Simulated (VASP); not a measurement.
# YP2Pd2 (I4/mmm) in VASP: single point with PBEsol

Aim: the single point of YP2Pd2 with PBEsol.

All numbers are computed with VASP 6.6.1; they aren't measurements. Logs are shortened: lines on timing, memory, paths and dates and some standing lists are left out, and cuts for length are marked.

### Step 1. The cell of the first run

The structure is tetragonal, space group I4/mmm (No. 139). The conventional cell has a = 4.042 Å, b = 4.042 Å, c = 9.810 Å, α = 90.00°, β = 90.00°, γ = 90.00°. Within 4.1 Å of Y (site symmetry 4/mmm) lie 10 P at 3.06 to 3.81 Å and 8 Pd at 3.18 Å and 4 Y at 4.04 Å. P (site symmetry 4mm) has 1 P at 2.19 Å and 4 Pd at 2.43 Å within 2.9 Å. Pd (site symmetry -4m2) has 4 P at 2.43 Å and 4 Pd at 2.86 Å and 4 Y at 3.18 Å within 3.2 Å.

### Step 2. Single point, PBEsol

INCAR reads:

```
PREC = Accurate
ENCUT = 520
EDIFF = 1E-6
ISMEAR = 0
SIGMA = 0.1
LREAL = F
LASPH = T
NELM = 60
ALGO = Normal
ISIF = 2
LWAVE = F
LCHARG = F
GGA = PS
NBANDS = 28
```

KPOINTS reads:

```
regular mesh
0
Gamma
  12 12 12
```

POSCAR reads:

```
YP2Pd2
1.0
   -2.0211675282      2.0211675282      4.9052356912
    2.0211675282     -2.0211675282      4.9052356912
    2.0211675282      2.0211675282     -4.9052356912
Y P Pd
1 2 2
Direct
    0.0000000000      0.0000000000      0.0000000000
    0.3883879680      0.3883879680      0.0000000000
    0.6116120320      0.6116120320      0.0000000000
    0.7500000000      0.2500000000      0.5000000000
    0.2500000000      0.7500000000      0.5000000000
```

Potentials or basis: VASP PAW PBE potentials, release 64 (Y_sv, P, Pd).

The run is started by

```console
cat potpaw_PBE.64/Y_sv/POTCAR potpaw_PBE.64/P/POTCAR potpaw_PBE.64/Pd/POTCAR > POTCAR
mpirun -np 1 vasp_std > vasp.out
```

OUTCAR:

```text
PREC = Accurate
   ENCUT = 520
   EDIFF = 1E-6
   ISMEAR = 0
   LREAL = F
   LASPH = T
   NELM = 60
   ISIF = 2
   GGA = PS

 ion  position               nearest neighbor table
   1  0.000  0.000  0.000-   3 3.06   3 3.06   3 3.06   2 3.06   3 3.06   2 3.06   2 3.06   2 3.06
                             5 3.18   5 3.18   4 3.18   4 3.18   4 3.18   5 3.18   5 3.18   4 3.18
   2  0.388  0.388  0.000-   3 2.19   4 2.43   5 2.43   5 2.43   4 2.43   1 3.06   1 3.06   1 3.06
                             1 3.06
   3  0.612  0.612  0.000-   2 2.19   4 2.43   5 2.43   4 2.43   5 2.43   1 3.06   1 3.06   1 3.06
                             1 3.06
   4  0.750  0.250  0.500-   3 2.43   2 2.43   2 2.43   3 2.43   5 2.86   5 2.86   5 2.86   5 2.86
                             1 3.18   1 3.18   1 3.18   1 3.18
   5  0.250  0.750  0.500-   3 2.43   2 2.43   2 2.43   3 2.43   4 2.86   4 2.86   4 2.86   4 2.86
                             1 3.18   1 3.18   1 3.18   1 3.18

  LATTYP: Found a body centered tetragonal cell.
 ALAT       =     4.0423350564
 C/A-ratio  =     2.4269317722

  Lattice vectors:

 A1 = (  -2.0211675282,   2.0211675282,   4.9052356912)
 A2 = (   2.0211675282,  -2.0211675282,   4.9052356912)
 A3 = (   2.0211675282,   2.0211675282,  -4.9052356912)

Analysis of symmetry for initial positions (statically):
=====================================================================
 Subroutine PRICEL returns:
 Original cell was already a primitive cell.

 Routine SETGRP: Setting up the symmetry group for a
 body centered tetragonal supercell.

 Subroutine GETGRP returns: Found 16 space group operations
 (whereof 16 operations were pure point group operations)
 out of a pool of 16 trial point group operations.

The static configuration has the point symmetry D_4h.

Analysis of symmetry for dynamics (positions and initial velocities):
=====================================================================
 Subroutine PRICEL returns:
 Original cell was already a primitive cell.

 Routine SETGRP: Setting up the symmetry group for a
 body centered tetragonal supercell.

 Subroutine GETGRP returns: Found 16 space group operations
 (whereof 16 operations were pure point group operations)
 out of a pool of 16 trial point group operations.

The dynamic configuration has the point symmetry D_4h.

 Subroutine INISYM returns: Found 16 space group operations
 (whereof 16 operations are pure point group operations),
 and found     1 'primitive' translations

----------------------------------------------------------------------------------------

                                     Primitive cell

  volume of cell :      80.1539

  direct lattice vectors                    reciprocal lattice vectors
    -2.021167528  2.021167528  4.905235691     0.000000000  0.247381770  0.101931901
     2.021167528 -2.021167528  4.905235691     0.247381770  0.000000000  0.101931901
     2.021167528  2.021167528 -4.905235691     0.247381770  0.247381770  0.000000000

  length of vectors
     5.677285755  5.677285755  5.677285755     0.267559064  0.267559064  0.349850654

  position of ions in fractional coordinates (direct lattice)
     0.000000000  0.000000000  0.000000000
     0.388387968  0.388387968  0.000000000
     0.611612032  0.611612032  0.000000000
     0.750000000  0.250000000  0.500000000
     0.250000000  0.750000000  0.500000000

  ion indices of the primitive-cell ions
   primitive index   ion index
                 1           1
                 2           2
                 3           3
                 4           4
                 5           5

----------------------------------------------------------------------------------------

 KPOINTS: regular mesh

Automatic generation of k-mesh.
 Grid dimensions read from file:
 generate k-points for:   12   12   12

 Generating k-lattice:

  Cartesian coordinates                     Fractional coordinates (reciprocal lattice)
     0.000000000  0.020615147  0.008494325     0.083333333  0.000000000  0.000000000
     0.020615147  0.000000000  0.008494325     0.000000000  0.083333333  0.000000000
     0.020615147  0.020615147  0.000000000     0.000000000  0.000000000  0.083333333

  Length of vectors
     0.022296589  0.022296589  0.029154221

  Shift w.r.t. Gamma in fractional coordinates (k-lattice)
     0.000000000  0.000000000  0.000000000

 Subroutine IBZKPT returns following result:
 ===========================================

 Found    163 irreducible k-points:

 Following reciprocal coordinates:
            Coordinates               Weight
  0.000000  0.000000  0.000000      1.000000
  0.083333 -0.000000  0.000000      8.000000
  0.166667 -0.000000  0.000000      8.000000
  0.250000 -0.000000  0.000000      8.000000
  0.333333  0.000000 -0.000000      8.000000
  0.416667 -0.000000  0.000000      8.000000
[... 16 lines left out ...]
  0.500000  0.166667  0.000000     16.000000
 -0.416667  0.166667 -0.000000     16.000000
 [... further k-points ...]
   k-points           NKPTS =    163   k-points in BZ     NKDIM =    163   number of bands    NBANDS=     28
   number of dos      NEDOS =    301   number of ions     NIONS =      5
   total plane-waves  NPLWV =  74088
   dimension x,y,z NGX =    42 NGY =   42 NGZ =   42
   dimension x,y,z NGXF=    84 NGYF=   84 NGZF=   84
   ions per type =               1   2   2
   NGX,Y,Z   is equivalent  to a cutoff of  12.30, 12.30, 12.30 a.u.
   NGXF,Y,Z  is equivalent  to a cutoff of  24.60, 24.60, 24.60 a.u.
 SYSTEM =  unknown system
   PREC   = accura    normal or accurate (medium, high low for compatibility)
   ISTART =      0    job   : 0-new  1-cont  2-samecut
   ICHARG =      2    charge: 1-file 2-atom 10-const
   ISPIN  =      1    spin polarized calculation?
   LNONCOLLINEAR =      F non collinear calculations
   LSORBIT =      F    spin-orbit coupling
   LASPH  =      T    aspherical Exc in radial PAW
   ENCUT  =  520.0 eV  38.22 Ry    6.18 a.u.  10.56 10.56 10.56*2*pi/ulx,y,z
   NELM   =     60;   NELMIN=  2; NELMDL= -5     # of ELM steps
   EDIFF  = 0.1E-05   stopping-criterion for ELM
   LREAL  =      F    real-space projection
   EDIFFG = 0.1E-04   stopping-criterion for IOM
   NSW    =      0    number of steps for IOM
   IBRION =     -1    ionic relax: 0-MD 1-quasi-New 2-CG
   NFREE  =      0    steps in history (QN), initial steepest desc. (CG)
   ISIF   =      2    stress and relaxation
   ISYM   =      2    0-nonsym 1-usesym 2-fastsym
   POTIM  = 0.5000    time-step for ionic-motion
   TEBEG  =    0.0;   TEEND  =   0.0 temperature during run
   PSTRESS=    0.0 pullay stress
   NELECT =      41.0000    total number of electrons
   NUPDOWN=      -1.0000    fix difference up-down
   EMIN   =  10.00;   EMAX   =-10.00  energy-range for DOS
   EFERMI =   0.00;   METHOD = LEGACY
   ISMEAR =     0;   SIGMA  =   0.10  broadening in eV -4-tet -1-fermi 0-gaus
   EFERMI_NEDOS =   21; number of points for ismear=-14 and -15
   IALGO  =     38    algorithm
   IMIX   =      4    mixing-type and parameters
     AMIX     =   0.40;   BMIX     =  1.00
     AMIX_MAG =   1.60;   BMIX_MAG =  1.00
  volume/ion in A,a.u.               =      16.03       108.18
  Fermi-wavevector in a.u.,A,eV,Ry     =   1.309266  2.474154 23.322807  1.714178
  Thomas-Fermi vector in A             =   2.439877
   LORBIT       =      0    0 simple, 1 ext, 2 COOP (PROOUT), +10 PAW based schemes
   GGA     = PS    functional components
   LHFCALC =     F    Hartree Fock is set to
   AEXX    =    0.0000 exact exchange contribution
   IVDW    =     0    specifies the selected vdW correction
   LEPSILON=     F    determine dielectric tensor
   LRPA    =     F    only Hartree local field effects (RPA)
 non-spin polarized calculation
 Gauss-broadening in eV      SIGMA  =   0.10
  energy-cutoff  :      520.00
  volume of cell :       80.15
 maximum number of plane-waves:      2186
   NGX = 21   NGY = 21   NGZ = 21

 number of electron      41.0000005 magnetization

 Free energy of the ion-electron system (eV)
  ---------------------------------------------------
  ext. energy  EPLUGINS =         0.00000000
  ---------------------------------------------------
  free energy    TOTEN  =       -35.41558908 eV

  energy without entropy =      -35.40870085  energy(sigma->0) =      -35.41214496

 E-fermi :   9.3687     XC(G=0): -12.0485

 val. band max:        9.3636484089   @ k =  -0.4167  -0.4167   0.1667
 cond. band min:       9.3792516474   @ k =  -0.4167   0.5000   0.2500
 fundamental gap:      0.0156032385
 Fermi energy:         9.3686761456

 k-point     1 :       0.0000    0.0000    0.0000
  band No.  band energies     occupation
      1     -33.5926      2.00000
      2     -13.6394      2.00000
      3     -13.6203      2.00000
      4     -13.6203      2.00000
      5      -4.6894      2.00000
      6      -1.2014      2.00000
[... 20 lines left out ...]
     27      14.0726      0.00000
     28      14.1408      0.00000

 k-point     2 :       0.0833   -0.0000    0.0000
  band No.  band energies     occupation
      1     -33.5922      2.00000
      2     -13.6390      2.00000
      3     -13.6303      2.00000
      4     -13.6192      2.00000
      5      -4.6381      2.00000
      6      -1.2195      2.00000
[... 20 lines left out ...]
     27      14.0178      0.00000
     28      14.1027      0.00000

 k-point     3 :       0.1667   -0.0000    0.0000
  band No.  band energies     occupation
      1     -33.5912      2.00000
      2     -13.6574      2.00000
      3     -13.6375      2.00000
      4     -13.6160      2.00000
      5      -4.4941      2.00000
      6      -1.2686      2.00000
[... 616 lines left out ...]
      3     -13.6335      2.00000
      4     -13.6277      2.00000
      5      -3.8409      2.00000
      6      -1.3872      2.00000
[... 20 lines left out ...]
     27      13.3336      0.00000
     28      14.3772      0.00000

 k-point    24 :      -0.4167    0.1667   -0.0000
  band No.  band energies     occupation
      1     -33.5861      2.00000
      2     -13.7458      2.00000
      3     -13.6351      2.00000
      4     -13.6275      2.00000
      5      -3.9162      2.00000
      6      -1.3025      2.00000
[... 20 lines left out ...]
     27      13.4900      0.00000
     28      14.1030      0.00000

 [... further k-points ...]

------------------------ aborting loop because EDIFF is reached ----------------------------------------

  FORCE on cell =-STRESS in cart. coord.  units (eV):
  Direction    XX          YY          ZZ          XY          YZ          ZX
  --------------------------------------------------------------------------------------
  -------------------------------------------------------------------------------------
  Total        0.0393043      0.0393043      0.0206732      0.0000000      0.0000000     -0.0000000
  in kB        0.7856455      0.7856455      0.4132316      0.0000000      0.0000000     -0.0000000
  external PRESSURE =       0.6615075 kB  Pullay stress =       0.0000000 kB

 VOLUME and BASIS-vectors are now :
 -----------------------------------------------------------------------------
  energy-cutoff  :      520.00
  volume of cell :       80.15
      direct lattice vectors                 reciprocal lattice vectors
    -2.021167528  2.021167528  4.905235691     0.000000000  0.247381770  0.101931901
     2.021167528 -2.021167528  4.905235691     0.247381770  0.000000000  0.101931901
     2.021167528  2.021167528 -4.905235691     0.247381770  0.247381770  0.000000000

 POSITION                                       TOTAL-FORCE (eV/Angst)
 -----------------------------------------------------------------------------------
      0.00000      0.00000      0.00000        -0.000000     -0.000000      0.000000
      0.00000      0.00000      3.81027         0.000000      0.000000      0.019281
      0.00000      0.00000      6.00020        -0.000000     -0.000000     -0.019281
     -0.00000      2.02117      2.45262        -0.000000     -0.000000      0.000000
      2.02117     -0.00000      2.45262        -0.000000     -0.000000      0.000000
 -----------------------------------------------------------------------------------
    total drift:                               -0.000000     -0.000000      0.000000

  FREE ENERGIE OF THE ION-ELECTRON SYSTEM (eV)
  ---------------------------------------------------
  free  energy   TOTEN  =       -35.4155890811 eV

  energy  without entropy=      -35.4087008466  energy(sigma->0) =      -35.41214496
```

It took 17 min on 1 thread of AMD EPYC, shared host; peak memory 0.52 GiB.

What came out:

| Property | Result |
| --- | --- |
| Free energy | -35.4156 eV |
| Pressure | 0.1 GPa |
| Largest force | 0.019 eV/Å |
| Band gap on the k mesh | zero (an odd number of electrons rules out a gap without spin polarisation) |

Forces in eV/Å, atoms in the order of the input:
```
Y    0.000  0.000  0.000
P    0.000  0.000  0.019
P    0.000  0.000 -0.019
Pd   0.000  0.000  0.000
Pd   0.000  0.000  0.000
```

Caveat: the PAW data sets were made with another functional, which shifts forces and pressure a little.
